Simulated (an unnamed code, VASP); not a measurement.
## ZnH2O2: VASP beside the unnamed code

One calculation is typed for both programs; each brings its own data sets. How far apart do they land? Of the first pair: The structure shown is the start of the unnamed-code relaxation below; VASP solves that cell, so the two are compared at the walk's first step.

Main program and level: unnamed code; plane waves, with VASP 6.6.1 beside it; PBE.

## 1. Starting point

The cell holds 5 atoms: 1 Zn, 2 O and 2 H. Its edges and angles: a = 3.310 Å, b = 3.310 Å, c = 31.651 Å, α = 90.0°, β = 90.0°, γ = 120.0°. Vacuum lies along c. The height across the vacuum is the one that the program set for its solve, not the one typed.

## 2. The unnamed code: relaxation, PBE

The unnamed code runs on its default PAW (the set named soft_2) files.

The two programs are compared at the cell with which this relaxation starts, whose forces are those of its first step.

Contents of input.yaml:

```yaml
crystal:
  lattice:
    - [3.30958687, 0.0, 0.0]
    - [-1.65479343, 2.8661863, 0.0]
    - [0.0, 0.0, 20.16976015]
  atoms:
    - { symbol: Zn, position: [0.33333333, 0.66666667, 0.5] }
    - { symbol: O, position: [0.0, 0.0, 0.55214656] }
    - { symbol: O, position: [0.66666667, 0.33333333, 0.44785344] }
    - { symbol: H, position: [0.0, 0.0, 0.59731143] }
    - { symbol: H, position: [0.66666667, 0.33333333, 0.40268857] }
  periodic: [true, true, false]
kpoints:
  mp_grid: { grid: [9, 9, 1] }
scf:
  occupations: { method: fermi_dirac, width: 0.05 }
hamiltonian:
  xc: pbe
  pseudopotentials: { kind: paw }
output:
  forces: true
  stress: true
relax:
  f_tol: 0.02
  max_steps: 50
  cell: {}
```

The run is started by

```
> dft run input.yaml --threads 4 --pin off --max-ram 8192MiB --backend cpu --events-out ev --progress --plain --runs-dir out
```

Numbers of over 12 decimals in the logs are rounded to 6 here.

The program printed:

```text
Warning: crystal.periodic: the lattice vector that does not repeat stood 0.000° off the slab's normal, 20.170 Å along it as the deck builds it. The run solves the slab on a vector along the normal, 31.651 Å long, with every atom where it was (on the deck's vector they left 16.24 Å outside them, and the widest stretch free of ions among them is 1.05 Å). A fractional position that the run reports is one of the run's ce [...]
crystal.periodic: the lattice vector that does not repeat stood 0.000° off the slab's normal, 20.170 Å along it as the deck builds it. The run solves the slab on a vector along the normal, 31.651 Å long, with every atom where it was (on the deck's vector they left 16.24 Å outside them, and the widest stretch free of ions among them is 1.05 Å). A fractional position that the run reports is one of the run's cell, which [...]
Engine: dft, x86_64-unknown-linux-gnu
Pseudopotentials: kind: paw
Pseudopotential: Zn, paw, valence charge 12, recommended cutoff 420 eV (normal), Zn.paw
Pseudopotential: O, paw, valence charge 6, recommended cutoff 420 eV (normal), O.paw
Pseudopotential: H, paw, valence charge 1, recommended cutoff 420 eV (normal), H.paw
Functional definition: PBE
  parameter kappa = 0.804
  parameter beta = 0.066725
  exchange = pbe_x(kappa = kappa, mu = beta*pi^2/3)
  correlation = pbe_c(beta = beta)
Crystal: 5 atoms, lattice volume = 300.238 Å³
Basis set: ecut = 420 eV, 5973 PW (Γ), exchange–correlation on 48×48×432 points (8 copies of the dense FFT grid, shifted against one another)
Bands: 18, of which v1, the nominal top of the filled ones, is band 13 counted from 1 (12 counted from 0)
Symmetry: 12 space group operations
Space group: P-3m1 (ITA 164), of the structure as read, at distance tolerance 6.7e-5 Å
k-points: 12 of 81
Non-local potential: Zn, projectors of the file, l = 0: 2, l = 1: 2, l = 2: 3, l = 3: 1
Non-local potential: O, projectors of the file, l = 0: 2, l = 1: 2, l = 2: 1
Non-local potential: H, projectors of the file, l = 0: 2, l = 1: 1
PAW form: soft (Blöchl's): semilocal exchange-correlation on the pseudo side does not see the compensation charge
PAW one-centre angular grid: Zn, 590 points (default); XC on 64 Gauss nodes
PAW one-centre angular grid: O, 110 points (default); XC on 64 Gauss nodes
PAW one-centre angular grid: H, 110 points (default); XC on 64 Gauss nodes
Initial density: superposition of atomic densities (neutral atoms: chi_scale 0, normalization atom), corrected by the library's trained network
Initial wavefunctions: pseudopotential atomic-orbital guess
[...]
SCF iter   2: F=—  HF=-4486.227166 eV  |F-HF|=—  |Δ(HF+E_count)|=   3.88e-6  Δρ=2.52e-5  dr2=9.81e-7  ethr=2.59e-8  ⟨swp⟩=2.0  Hψ=372  notcnv=0
SCF iter   3: F=—  HF=-4486.227166 eV  |F-HF|=—  |Δ(HF+E_count)|=   1.82e-7  Δρ=7.90e-6  dr2=1.28e-7  ethr=3.77e-9  ⟨swp⟩=2.1  Hψ=353  notcnv=0
SCF iter   4: F=-4486.227166 eV  HF=-4486.227166 eV  |F-HF|=1.22e-9  |Δ(HF+E_count)|=   4.84e-8  Δρ=2.20e-6  dr2=9.85e-9  ethr=9.77e-11  ⟨swp⟩=5.8  Hψ=899  notcnv=0
SCF 5 converged in 4 iterations: F = -4486.227166 eV  dr2 = 9.85e-9
relax step   5: F+E_penalty+E_count = -4486.22716570 eV  Δ(F+E_penalty+E_count) = -1.398e-4 eV  max|allowed force component| = 5.538e-3 eV/Å  Δτ_max = 0.0003 Å  P = -0.013 N/m  Ω = 288.175 Å³  energy of the carried Pulay correction = +9.572e-3 eV  fix = [c, alpha, beta]  reactions: c -0.000 N/m  (4 SCF iters, dr2 threshold 2.54e-8 eV, accepted)
[...]
relax step   6: F+E_penalty+E_count = -4486.21932462 eV  Δ(F+E_penalty+E_count) = +7.841e-3 eV  max|allowed force component| = 4.008e-3 eV/Å  Δτ_max = 0.0000 Å  P = -0.147 N/m  Ω = 288.175 Å³  fix = [c, alpha, beta]  reactions: c -0.000 N/m  stress off target by 1.47e-1 N/m on what of the cell is left free  SCF on the basis re-selected at this cell (its energy is not comparable with the rows above)  (7 SCF iters)
[...]
relax step   7: F+E_penalty+E_count = -4486.22012438 eV  Δ(F+E_penalty+E_count) = -7.998e-4 eV  max|allowed force component| = 8.609e-4 eV/Å  Δτ_max = 0.0014 Å  P = -0.014 N/m  Ω = 287.366 Å³  energy of the carried Pulay correction = +6.705e-4 eV  fix = [c, alpha, beta]  reactions: c -0.000 N/m  (5 SCF iters, dr2 threshold 2.80e-8 eV, accepted)
[...]
relax step   8: F+E_penalty+E_count = -4486.21943488 eV  Δ(F+E_penalty+E_count) = +6.895e-4 eV  max|allowed force component| = 1.036e-3 eV/Å  Δτ_max = 0.0000 Å  P = -0.020 N/m  Ω = 287.366 Å³  fix = [c, alpha, beta]  reactions: c -0.000 N/m  stress off target by 2.01e-2 N/m on what of the cell is left free  SCF on the basis re-selected at this cell (its energy is not comparable with the rows above)  (5 SCF iters)
basis re-selected at this cell: Δ(F+E_penalty+E_count) = +6.895e-4 eV, ΔP = -0.006 N/m vs the last step (what re-selecting the basis moved, of the pressure what is left beyond the Pulay correction that the steps carried, after the strain that the cell walked since its last selection, with what the two solves' SCF thresholds leave and, on support functions, any second-order correction that the steps lacked; it is no m [...]
SCF converged after 5 iterations
Free energy (F): -4486.219435 eV
Harris-Foulkes:  -4486.219435 eV  (|F-HF|=3.00e-11)
Internal energy: -4486.219435 eV  (E = F + TS)
E sigma→0 (E₀):  -4486.219435 eV
Fermi energy:    -2.753650 eV
--- Per-component energies (eV) ---
  E_band       = -252.862908
  E_kinetic    = 508.557418
  E_local      = -48340.235846  (includes V_loc(G=0)·N_el)
  E_nonlocal   = 722.171033
  E_hartree    = 23799.853773
  E_xc         = -299.989076
  E_vxc        = -259.950380  (∫ρ·V_xc dr)
  E_paw        = -2153.237702  (= ΣΔE_a)
  E_vpaw       = -483.114544  (= ΣTr[D̂ρ^β])
  E_aug_tail   = 0.001903  (compensation charges beyond the density's cutoff)
  E_ewald      = 21276.659062
  E_smearing   = -0.000000  (= −TS)
  E_closure    = -0.000000  (closes the sum)
  Σ components = -4486.219435   (vs F -4486.219435, Δ=0.00e0)
--- Forces (eV/Å), atoms counted from 1 ---
  atom   1  Zn    -0.00000000     0.00000000     0.00000000
  atom   2  O     -0.00000000    -0.00000000    -0.00005841
  atom   3  O      0.00000000     0.00000000     0.00005841
  atom   4  H      0.00000000    -0.00000000     0.00103559
  atom   5  H     -0.00000000     0.00000000    -0.00103559
  max |Σ_I F_I| component: 4.64e-18 eV/Å
--- 2D stress c σ (N/m, compression-positive) ---
       -0.020113       0.000000       0.000000
        0.000000      -0.020113       0.000000
        0.000000       0.000000      -0.000000
  P = ½ c Tr σ = -0.0201 N/m
--- Relaxed structure (6 steps of the walk, 6 accepted, 2 SCFs on fresh bases) ---
  F+E_penalty+E_count = -4486.21943488 eV   max|allowed force component| = 1.036e-3 eV/Å   (the final SCF, on the basis selected at the relaxed cell)
  cell:  # Å, volume = 287.3663 Å³
    - [3.237866, -2.8241938029550845e-9, 0]
    - [-1.618933, 2.804074, 0]
    - [0, 0, 31.650993]
  atoms:
    - { symbol: Zn, position: [0.333333, 0.666667, 0.318628] }
    - { symbol: O, position: [2.3684757708398865e-17, 2.220446061658022e-17, 0.351098] }
    - { symbol: O, position: [0.666667, 0.333333, 0.286157] }
    - { symbol: H, position: [2.3684757708398862e-17, 2.220446061658022e-17, 0.381654] }
    - { symbol: H, position: [0.666667, 0.333333, 0.255602] }
```

The job ended after 3.6 s (4 threads of AMD EPYC 9R45 (Zen 5), shared host; peak memory 0.63 GiB).

Reading the cycles: dr2 is the Hartree energy of the density residual (eV), the measure of convergence; HF is the Harris–Foulkes estimate of the energy, which meets the free energy F at convergence.

## 3. VASP: single point, PBE, start cell, pair 1

The same cell, functional, mesh and smearing now go to VASP, with its own data sets.

Lines of VASP's logs that name or quote its potential files are left out.

Contents of INCAR:

```
SYSTEM = ZnH2O2
PREC = Accurate
ENCUT = 520
EDIFF = 1E-06
NELM = 120
ISMEAR = -1
SIGMA = 0.05
LREAL = .FALSE.
ALGO = Normal
GGA = PE
NBANDS = 19
LORBIT = 11
LWAVE = .FALSE.
LCHARG = .FALSE.
ISIF = 2
LDIPOL = .TRUE.
IDIPOL = 3
DIPOL = 0.5 0.5 0.319
LVHAR = .TRUE.
LASPH = .TRUE.
GGA_COMPAT = .FALSE.
EFERMI = MIDGAP
NELMDL = -8
KPAR = 2
```

Contents of POSCAR:

```
ZnH2O2
1.0
    3.3095870000      0.0000000000      0.0000000000
   -1.6547930000      2.8661860000      0.0000000000
    0.0000000000      0.0000000000     31.6509930000
Zn O H
1 2 2
Direct
    0.3333332908      0.6666667830      0.3186276020
    0.0000000000      0.0000000000      0.3518582813
    0.6666664071      0.3333332170      0.2853969226
    0.0000000000      0.0000000000      0.3806398112
    0.6666664071      0.3333332170      0.2566153928
```

Contents of KPOINTS:

```
Automatic mesh
0
Gamma
9 9 1
0 0 0
```

Potentials, in the order of the species: Zn, O and H (PBE family, release 64).

The run is started by

```
> mpirun -np 2 vasp_std
```

The program printed:

```text
[banner, memory and clock lines left out]
running    2 mpi-ranks, on    1 nodes
 distrk:  each k-point on    1 cores,    2 groups
 distr:  one band on    1 cores,    1 groups

 POSCAR found type information on POSCAR ZnO H
 POSCAR found :  3 types and       5 ions
 LDA part: xc-table for (Slater+PW92), standard interpolation
 POSCAR, INCAR and KPOINTS ok, starting setup
 FFT: planning ... GRIDC
 FFT: planning ... GRID_SOFT
 FFT: planning ... GRID
 WAVECAR not read
 entering main loop
       N       E                     dE             d eps       ncg     rms          rms(c)
DAV:   1     0.216396509120E+03    0.21640E+03   -0.97287E+03   464   0.102E+03
DAV:   2     0.885408607238E+01   -0.20754E+03   -0.19739E+03   634   0.245E+02
DAV:   3    -0.262634182952E+02   -0.35118E+02   -0.35007E+02   523   0.118E+02
DAV:   4    -0.272312028340E+02   -0.96778E+00   -0.96624E+00   615   0.234E+01
DAV:   5    -0.272405035909E+02   -0.93008E-02   -0.92993E-02   555   0.223E+00
DAV:   6    -0.272406726116E+02   -0.16902E-03   -0.16901E-03   620   0.285E-01
DAV:   7    -0.272406767239E+02   -0.41123E-05   -0.41123E-05   558   0.390E-02
DAV:   8    -0.272406768446E+02   -0.12074E-06   -0.12063E-06   564   0.632E-03    0.124E+01
DAV:   9    -0.230736433905E+02    0.41670E+01   -0.12281E+01   620   0.576E+01    0.601E+00
DAV:  10    -0.232844778842E+02   -0.21083E+00   -0.38798E+00   569   0.128E+01    0.426E+00
DAV:  11    -0.232818220288E+02    0.26559E-02   -0.18043E+00   693   0.218E+01    0.230E+00
DAV:  12    -0.231034902439E+02    0.17833E+00   -0.85934E-01   771   0.177E+01    0.285E-01
DAV:  13    -0.231012982399E+02    0.21920E-02   -0.68858E-02   586   0.280E+00    0.201E-01
DAV:  14    -0.230927621711E+02    0.85361E-02   -0.16799E-02   632   0.111E+00    0.162E-01
[...]
DAV:  21    -0.230947217477E+02   -0.23438E-03   -0.27852E-05   567   0.497E-02    0.261E-03
DAV:  22    -0.230947555489E+02   -0.33801E-04   -0.21046E-06   499   0.132E-02    0.236E-03
DAV:  23    -0.230948131920E+02   -0.57643E-04   -0.49440E-06   482   0.111E-02    0.113E-03
DAV:  24    -0.230948238728E+02   -0.10681E-04   -0.58080E-07   421   0.994E-03    0.609E-04
DAV:  25    -0.230948299272E+02   -0.60544E-05   -0.20173E-07   415   0.465E-03    0.262E-04
DAV:  26    -0.230948313785E+02   -0.14513E-05   -0.47378E-08   421   0.195E-03    0.218E-04
DAV:  27    -0.230948325202E+02   -0.11417E-05   -0.20662E-08   423   0.308E-03    0.182E-04
DAV:  28    -0.230948329666E+02   -0.44634E-06   -0.67175E-09   433   0.120E-03
   1 F= -.23094833E+02 E0= -.23094833E+02  d E =-.227382E-11
```

Hardware: 2 MPI ranks of Intel Xeon Platinum 8488C (Sapphire Rapids), shared host.

[end of part 1 of 2]

[Lines on the potential files, build, host, timing and source positions are cut from VASP's logs without a mark.]

[Logs are printed without paths, hosts, clocks, repeated set-up lines and the standing remarks that a program may print on its own settings, such as how far it seeks lower states.]

[Hosts, paths, dates, database ids (printed as entryN), source tags and the programs' standing remarks are cut or masked in the printed files.]

[VASP runs that did not converge can be left out without a line of their own.]
